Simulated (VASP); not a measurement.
# CrSiTe3: the band gap up a ladder of functionals, part 4 of 6

Aim: compute the gap of CrSiTe3 from the cheapest level upwards and hold each value against experiment. The start is a computed cell from the Materials Project.

VASP 6.6.1, plane waves and PAW; the level of theory is named at each step.

Still holding for the runs below: The magnetic state follows from one typed start and may not be the lowest. Spin-orbit coupling is off here; with elements this heavy it splits and shifts levels by tenths of an eV or more. The valence top and the conduction bottom belong to opposite spins.

So far, least gap on mesh and path (eV): step 2 (bands, level LDA, k 3×3×3) 0.459; step 3 (bands, level PBEsol, k 3×3×3) 0.517; step 4 (bands, level r2SCAN, k 3×3×3) 0.684.

## (6) Bands with BLYP, k 3×3×3

This step: BLYP, spin-polarised from a ferromagnetic start; plane waves and PAW (Cr_pv, Si, Te) (VASP 6.6.1).

BLYP comes from molecular chemistry and underbinds dense solids.

Contents of INCAR:

```
SYSTEM = CrSiTe3
PREC = Accurate
ENCUT = 400
EDIFF = 1E-06
NELM = 100
ISMEAR = 0
SIGMA = 0.02
LREAL = .FALSE.
ALGO = Normal
GGA = B5
ALDAX = 1
AGGAX = 1
AGGAC = 1
ALDAC = 0
NBANDS = 67
ISPIN = 2
MAGMOM = 3 3 0 0 0 0 0 0 0 0
LASPH = .TRUE.
LMAXMIX = 4
LORBIT = 11
LWAVE = .FALSE.
LCHARG = .FALSE.
KPAR = 2
NCORE = 4
```

Contents of POSCAR:

```
CrSiTe3
1.0
    3.4152614328      1.9718021076      7.2576780084
   -3.4152614328      1.9718021076      7.2576780084
    0.0000000000     -3.9436042152      7.2576780084
Cr Si Te
2 2 6
Direct
    0.6661873000      0.6661873000      0.6661873000
    0.3338127000      0.3338127000      0.3338127000
    0.0522024200      0.0522024200      0.0522024200
    0.9477975800      0.9477975800      0.9477975800
    0.7211835100      0.0776504400      0.4397477900
    0.4397477900      0.7211835100      0.0776504400
    0.0776504400      0.4397477900      0.7211835100
    0.9223495600      0.5602522100      0.2788164900
    0.5602522100      0.2788164900      0.9223495600
    0.2788164900      0.9223495600      0.5602522100
```

Contents of KPOINTS:

```
Automatic mesh
0
Gamma
3 3 3
0 0 0
```

Contents of KPOINTS_OPT:

```
Line mode
12
Line-mode
Reciprocal
  0.00000000   0.00000000   0.00000000 GAMMA
  0.50000000   0.00000000   0.00000000 L

  0.50000000   0.00000000   0.00000000 L
  0.50000000   0.21587515  -0.21587515 B1

  0.78412485   0.50000000   0.21587515 B
  0.50000000   0.50000000   0.50000000 Z

  0.50000000   0.50000000   0.50000000 Z
  0.00000000   0.00000000   0.00000000 GAMMA

  0.00000000   0.00000000   0.00000000 GAMMA
  0.35793758   0.00000000  -0.35793758 X

  0.64206242   0.35793758   0.00000000 Q
  0.50000000   0.50000000   0.00000000 F

  0.50000000   0.50000000   0.00000000 F
  0.64206242   0.64206242   0.21587515 P1

  0.64206242   0.64206242   0.21587515 P1
  0.50000000   0.50000000   0.50000000 Z

  0.50000000   0.00000000   0.00000000 L
  0.78412485   0.35793758   0.35793758 P
```

The projector-augmented-wave data sets are Cr_pv, Si and Te (PBE family, release 64).

The run is started by

```console
$ mpirun -np 8 vasp_std
```

What it wrote:

```text
[banner, memory and clock lines left out]
running    8 mpi-ranks, on    1 nodes
[...]
[... a notice as in an earlier step ...]

 LDA part: xc-table for (Slater(with rela. corr.)+VWN5), standard interpolation
 POSCAR, INCAR and KPOINTS ok, starting setup
[...]
entering main loop
       N       E                     dE             d eps       ncg     rms          rms(c)
DAV:   1     0.377802755919E+03    0.37780E+03   -0.25255E+04  1784   0.709E+02
DAV:   2    -0.166887915295E+02   -0.39449E+03   -0.36868E+03  1794   0.184E+02
DAV:   3    -0.445515903297E+02   -0.27863E+02   -0.27352E+02  1943   0.513E+01
DAV:   4    -0.452020792598E+02   -0.65049E+00   -0.64961E+00  1928   0.761E+00
[...]
DAV:  15    -0.433860355813E+02   -0.21991E-04   -0.24925E-05  1821   0.182E-02    0.164E-02
DAV:  16    -0.433860381874E+02   -0.26061E-05   -0.32816E-06  1888   0.615E-03    0.776E-03
DAV:  17    -0.433860391608E+02   -0.97338E-06   -0.96435E-07  1376   0.407E-03
   1 F= -.43386039E+02 E0= -.43386039E+02  d E =-.329103E-12  mag=     6.0000
 Start KPOINTS_OPT (optional k-point list driver)
k-point batch [1-6\108]
       N       E                     dE             ncg
DAV:   1     0.159085374652E+03   -0.14654E+04     1784
DAV:   2    -0.213187787253E+04   -0.22910E+04     1823
DAV:   3    -0.228172287418E+04   -0.14985E+03     1930
DAV:   4    -0.228511146530E+04   -0.33886E+01     1960
DAV:   5    -0.228527868415E+04   -0.16722E+00     2536
DAV:   6    -0.228528032580E+04   -0.16416E-02     1912
DAV:   7    -0.228528037280E+04   -0.47001E-04     2293
DAV:   8    -0.228528037374E+04   -0.94275E-06     1664
[...]
k-point batch [103-108\108]
       N       E                     dE             ncg
DAV:   1     0.195856653279E+03   -0.66831E+04     1792
DAV:   2    -0.213068099335E+04   -0.23265E+04     1831
DAV:   3    -0.229031585663E+04   -0.15963E+03     1936
DAV:   4    -0.229404688906E+04   -0.37310E+01     1920
DAV:   5    -0.229423395318E+04   -0.18706E+00     2493
DAV:   6    -0.229423565177E+04   -0.16986E-02     1920
DAV:   7    -0.229423569821E+04   -0.46443E-04     2234
DAV:   8    -0.229423569908E+04   -0.86770E-06     1696
```

Elapsed: 4 min, on 8 MPI ranks of Intel Xeon 6975P-C (Granite Rapids), shared host; peak memory 2.6 GiB.

Parts of OUTCAR (step 6):

```text
  Total        7.5866279      7.5866279      5.1268253      0.0000003      0.0000000      0.0000000
  in kB       41.4498670     41.4498670     28.0106298      0.0000019      0.0000000      0.0000000
  external PRESSURE =      36.9701213 kB  Pullay stress =       0.0000000 kB

 POSITION                                       TOTAL-FORCE (eV/Angst)
 -----------------------------------------------------------------------------------
      0.00000      0.00000     14.50492         0.000000      0.000000     -0.011497
      0.00000      0.00000      7.26812         0.000000      0.000000      0.011497
      0.00000      0.00000      1.13661         0.000000      0.000000      0.039519
      0.00000      0.00000     20.63643         0.000000      0.000000     -0.039519
      2.19783     -0.15905      8.98923        -0.129646     -0.194081      0.214434
     -0.96118      1.98290      8.98923         0.232902     -0.015237      0.214434
     -1.23666     -1.82386      8.98923        -0.103256      0.209318      0.214434
      1.23666      1.82386     12.78381         0.103256     -0.209318     -0.214434
      0.96118     -1.98290     12.78381        -0.232902      0.015237     -0.214434
     -2.19783      0.15905     12.78381         0.129646      0.194081     -0.214434
 -----------------------------------------------------------------------------------
    total drift:                               -0.000000      0.000000      0.000000

  FREE ENERGIE OF THE ION-ELECTRON SYSTEM (eV)
  ---------------------------------------------------
  free  energy   TOTEN  =       -43.3860391608 eV

  energy  without entropy=      -43.3860391608  energy(sigma->0) =      -43.38603916

 magnetization (x)
# of ion       s       p       d       tot
------------------------------------------
    1        0.030   0.028   2.967   3.025
    2        0.030   0.028   2.967   3.025
    3        0.003   0.026   0.000   0.028
    4        0.003   0.026   0.000   0.028
    5       -0.001  -0.078   0.004  -0.074
    6       -0.001  -0.078   0.004  -0.074
    7       -0.001  -0.078   0.004  -0.074
    8       -0.001  -0.078   0.004  -0.074
    9       -0.001  -0.078   0.004  -0.074
   10       -0.001  -0.078   0.004  -0.074
--------------------------------------------------
tot          0.063  -0.362   5.960   5.660

[... 2 parts as in an earlier step ...]

[... 1 further part left out ...]
[key lines of the parts left out:]
E-fermi :   5.5277
```

At this level the cell is under a pressure of 3.7 GPa, so at these settings it is away from equilibrium.

Spin up. The electronic bands at the labelled points (eV, zero at the valence-band top; v1 is the highest filled band, c1 the lowest empty one):

```csv
point,v4,v3,v2,v1,c1,c2,c3,c4
Γ,-0.89,-0.41,0.00,0.00,1.15,1.15,1.72,1.72
0.45 of the way,-0.81,-0.66,-0.39,-0.24,1.09,1.16,1.31,1.56
L,-0.81,-0.76,-0.64,-0.30,0.81,1.28,1.33,1.47
0.55 of the way,-0.86,-0.73,-0.60,-0.40,0.95,1.18,1.35,1.67
B1,-0.87,-0.76,-0.57,-0.40,0.88,1.12,1.44,1.68
jump to B,-0.87,-0.76,-0.57,-0.40,0.88,1.12,1.44,1.68
0.55 of the way,-0.91,-0.81,-0.29,-0.20,0.79,1.11,1.25,1.53
Z,-0.98,-0.53,-0.01,-0.01,0.91,0.91,1.72,1.72
0.55 of the way,-0.99,-0.47,0.00,0.00,1.05,1.05,1.74,1.74
Γ,-0.89,-0.41,0.00,0.00,1.15,1.15,1.72,1.72
0.55 of the way,-0.76,-0.69,-0.47,-0.41,0.93,1.23,1.31,1.62
X,-0.85,-0.75,-0.60,-0.41,0.90,1.25,1.32,1.75
jump to Q,-0.85,-0.75,-0.60,-0.41,0.90,1.25,1.32,1.75
0.45 of the way,-0.88,-0.74,-0.57,-0.49,0.83,1.17,1.41,1.58
F,-0.87,-0.75,-0.57,-0.51,0.76,1.12,1.49,1.53
0.55 of the way,-0.84,-0.74,-0.56,-0.50,0.78,1.08,1.49,1.51
P1,-0.82,-0.71,-0.57,-0.46,0.82,1.01,1.44,1.53
0.45 of the way,-0.88,-0.79,-0.30,-0.26,0.86,1.10,1.20,1.47
Z,-0.98,-0.53,-0.01,-0.01,0.91,0.91,1.72,1.72
jump to L,-0.81,-0.76,-0.64,-0.30,0.81,1.28,1.33,1.47
0.55 of the way,-0.80,-0.73,-0.58,-0.41,0.87,1.05,1.40,1.53
P,-0.82,-0.71,-0.57,-0.46,0.82,1.01,1.44,1.53
```

Of the projections kept (Cr, Si, Te), the largest for each band there; the rest of the weight can lie on other orbitals:

```csv
point,v4,v3,v2,v1,c1,c2,c3,c4
Γ,Cr 0.74,Te 0.92,Te 0.84,Te 0.84,Cr 0.70,Cr 0.70,Cr 0.53,Cr 0.53
L,Cr 0.81,Cr 0.79,Cr 0.77,Te 0.58,Cr 0.69,Cr 0.62,Cr 0.68,Cr 0.60
B1,Cr 0.81,Cr 0.60,Cr 0.69,Te 0.54,Cr 0.71,Cr 0.66,Cr 0.62,Cr 0.55
B,Cr 0.81,Cr 0.60,Cr 0.69,Te 0.54,Cr 0.71,Cr 0.66,Cr 0.62,Cr 0.55
Z,Cr 0.91,Cr 0.65,Te 0.84,Te 0.84,Cr 0.76,Cr 0.76,Cr 0.53,Cr 0.53
Γ,Cr 0.74,Te 0.92,Te 0.84,Te 0.84,Cr 0.70,Cr 0.70,Cr 0.53,Cr 0.53
```

The gap is 0.57 eV, between states of opposite spin. Against LDA that is +0.11 eV; this run took 1.4 times the core time.

## (7) Starting orbitals for the hybrid

This step: PBEsol, spin-polarised from a ferromagnetic start; plane waves and PAW (Cr_pv, Si, Te) (VASP 6.6.1).

A hybrid converges badly from random orbitals, so a cheap semilocal run writes a WAVECAR on the same mesh first.

Contents of INCAR:

```
SYSTEM = CrSiTe3
PREC = Accurate
ENCUT = 400
EDIFF = 1E-05
NELM = 100
ISMEAR = 0
SIGMA = 0.02
LREAL = .FALSE.
ALGO = Normal
GGA = PS
NBANDS = 53
ISPIN = 2
MAGMOM = 3 3 0 0 0 0 0 0 0 0
LASPH = .TRUE.
LMAXMIX = 4
LORBIT = 11
LWAVE = .TRUE.
LCHARG = .FALSE.
KPAR = 2
NCORE = 4
```

POSCAR is that of step 6.

KPOINTS is that of step 6.

The run is started by

```console
$ mpirun -np 8 vasp_std
```

What it wrote:

```text
[... set-up lines as in an earlier step ...]
 entering main loop
       N       E                     dE             d eps       ncg     rms          rms(c)
DAV:   1     0.363119741955E+03    0.36312E+03   -0.26052E+04  1456   0.899E+02
DAV:   2    -0.262127634402E+02   -0.38933E+03   -0.36733E+03  1420   0.218E+02
DAV:   3    -0.560657392264E+02   -0.29853E+02   -0.29152E+02  1592   0.597E+01
DAV:   4    -0.569252865884E+02   -0.85955E+00   -0.85690E+00  1584   0.102E+01
DAV:   5    -0.569510569106E+02   -0.25770E-01   -0.25768E-01  1796   0.171E+00    0.214E+01
DAV:   6    -0.640467717412E+02   -0.70957E+01   -0.31161E+01  1497   0.394E+01    0.420E+01
DAV:   7    -0.539611231997E+02    0.10086E+02   -0.37978E+01  1513   0.503E+01    0.131E+01
DAV:   8    -0.543551410901E+02   -0.39402E+00   -0.42156E+00  1392   0.690E+00    0.655E+00
DAV:   9    -0.542016832497E+02    0.15346E+00   -0.57169E-01  1398   0.428E+00    0.264E+00
DAV:  10    -0.542233529829E+02   -0.21670E-01   -0.10368E-01  1475   0.117E+00    0.138E+00
DAV:  11    -0.542275942455E+02   -0.42413E-02   -0.10030E-02  1518   0.453E-01    0.566E-01
DAV:  12    -0.542300092711E+02   -0.24150E-02   -0.39876E-03  1475   0.346E-01    0.274E-01
DAV:  13    -0.542302197790E+02   -0.21051E-03   -0.74547E-04  1672   0.931E-02    0.162E-01
DAV:  14    -0.542302369308E+02   -0.17152E-04   -0.11451E-04  1576   0.476E-02    0.637E-02
DAV:  15    -0.542302477397E+02   -0.10809E-04   -0.39790E-05  1307   0.254E-02    0.274E-02
DAV:  16    -0.542302518298E+02   -0.40901E-05   -0.16659E-05  1091   0.174E-02
   1 F= -.54230252E+02 E0= -.54230252E+02  d E =-.108100E-42  mag=     6.0001
 writing wavefunctions
```

The job ended after 25 s (8 MPI ranks; peak memory 2.1 GiB; 3.2 min of CPU time).

Parts of OUTCAR (step 7):

```text
   k-points           NKPTS =      6   k-points in BZ     NKDIM =      6   number of bands    NBANDS=     53

   NELECT =      68.0000    total number of electrons

 E-fermi :   5.1014

 spin component 1
 k-point     1 :       0.0000    0.0000    0.0000
  band No.  band energies     occupation
    ...
     33       3.9377      1.00000
     34       4.0482      1.00000
     35       4.4949      1.00000
     36       4.9104      1.00000
     37       4.9104      1.00000
     38       5.9467      0.00000
     39       5.9467      0.00000
     40       6.5862      0.00000
     41       6.5862      0.00000
     42       7.2747      0.00000
    ...

 k-point     2 :       0.3333   -0.0000    0.0000
  band No.  band energies     occupation
    ...
     33       4.0628      1.00000
     34       4.1104      1.00000
     35       4.2432      1.00000
     36       4.3206      1.00000
     37       4.6218      1.00000
     38       5.7471      0.00000
     39       5.9866      0.00000
     40       6.1864      0.00000
     41       6.3096      0.00000
     42       7.5717      0.00000
    ...

  Total       -3.6952279     -3.6952279     -3.7144870      0.0000001      0.0000000      0.0000000
  in kB      -20.1890359    -20.1890359    -20.2942592      0.0000005      0.0000000      0.0000000
  external PRESSURE =     -20.2241103 kB  Pullay stress =       0.0000000 kB

 POSITION                                       TOTAL-FORCE (eV/Angst)
 -----------------------------------------------------------------------------------
      0.00000      0.00000     14.50492         0.000000     -0.000000     -0.006531
      0.00000      0.00000      7.26812         0.000000     -0.000000      0.006531
      0.00000      0.00000      1.13661         0.000000     -0.000000      0.024370
      0.00000      0.00000     20.63643         0.000000     -0.000000     -0.024370
      2.19783     -0.15905      8.98923        -0.130016     -0.205401     -0.225397
     -0.96118      1.98290      8.98923         0.242890     -0.009897     -0.225397
     -1.23666     -1.82386      8.98923        -0.112874      0.215297     -0.225397
      1.23666      1.82386     12.78381         0.112874     -0.215297      0.225397
      0.96118     -1.98290     12.78381        -0.242890      0.009897      0.225397
     -2.19783      0.15905     12.78381         0.130016      0.205401      0.225397
 -----------------------------------------------------------------------------------
    total drift:                               -0.000000      0.000000      0.000000

  FREE ENERGIE OF THE ION-ELECTRON SYSTEM (eV)
  ---------------------------------------------------
  free  energy   TOTEN  =       -54.2302518298 eV

  energy  without entropy=      -54.2302518298  energy(sigma->0) =      -54.23025183

[... 8 parts as in an earlier step ...]

[... 14 further parts left out ...]
```

The gap is read on the k-mesh alone, so it is an upper bound where the band edges lie off the mesh.

Numbers from this step:

```yaml
scf_cycles: 16
bands: 53
free_energy_toten: -54.2303 eV
fermi_energy: 5.101 eV
pressure: -2.022 GPa
moment_of_the_cell_from_the_last_line_of_the_log: 6.000 μB
valence_top_at_k: 0, 0, 0
conduction_bottom_at_k: -0.3333, 0.3333, 0
least_direct_gap_at_k: 0.3333, 0.3333, 0.3333
gap_on_the_k_mesh: 0.5868 eV
least_direct_gap_on_the_k_mesh: 0.8567 eV
```

Spin moment in the PAW sphere by atom:

```csv
atom,spin moment in the PAW sphere (μB)
Cr1,3.09
Cr2,3.09
Si3,0.03
Si4,0.03
Te5,-0.09
Te6,-0.09
Te7,-0.09
Te8,-0.09
Te9,-0.09
Te10,-0.09
```

Force by atom:

```csv
atom,x (eV/Å),y (eV/Å),z (eV/Å),size
Cr1,0.000,0.000,-0.007,0.007
Cr2,0.000,0.000,0.007,0.007
Si3,0.000,0.000,0.024,0.024
Si4,0.000,0.000,-0.024,0.024
Te5,-0.130,-0.205,-0.225,0.332
Te6,0.243,-0.010,-0.225,0.332
Te7,-0.113,0.215,-0.225,0.332
Te8,0.113,-0.215,0.225,0.332
Te9,-0.243,0.010,0.225,0.332
Te10,0.130,0.205,0.225,0.332
```

(Part 4 of 6 ends here.)

[Lines on the potential files, build, host, timing and source positions are cut from VASP's logs without a mark.]

[Logs are printed without paths, hosts, clocks, repeated set-up lines and the standing remarks that a program may print on its own settings, such as how far it seeks lower states.]

[Hosts, paths, dates, database ids (printed as entryN), source tags and the programs' standing remarks are cut or masked in the printed files.]

[A measured line is paired with the nearest computed mode of its activity, which favours agreement.]

[In band tables of VASP the shares of atoms and orbitals are scaled to a sum of 1 inside the atoms' spheres.]
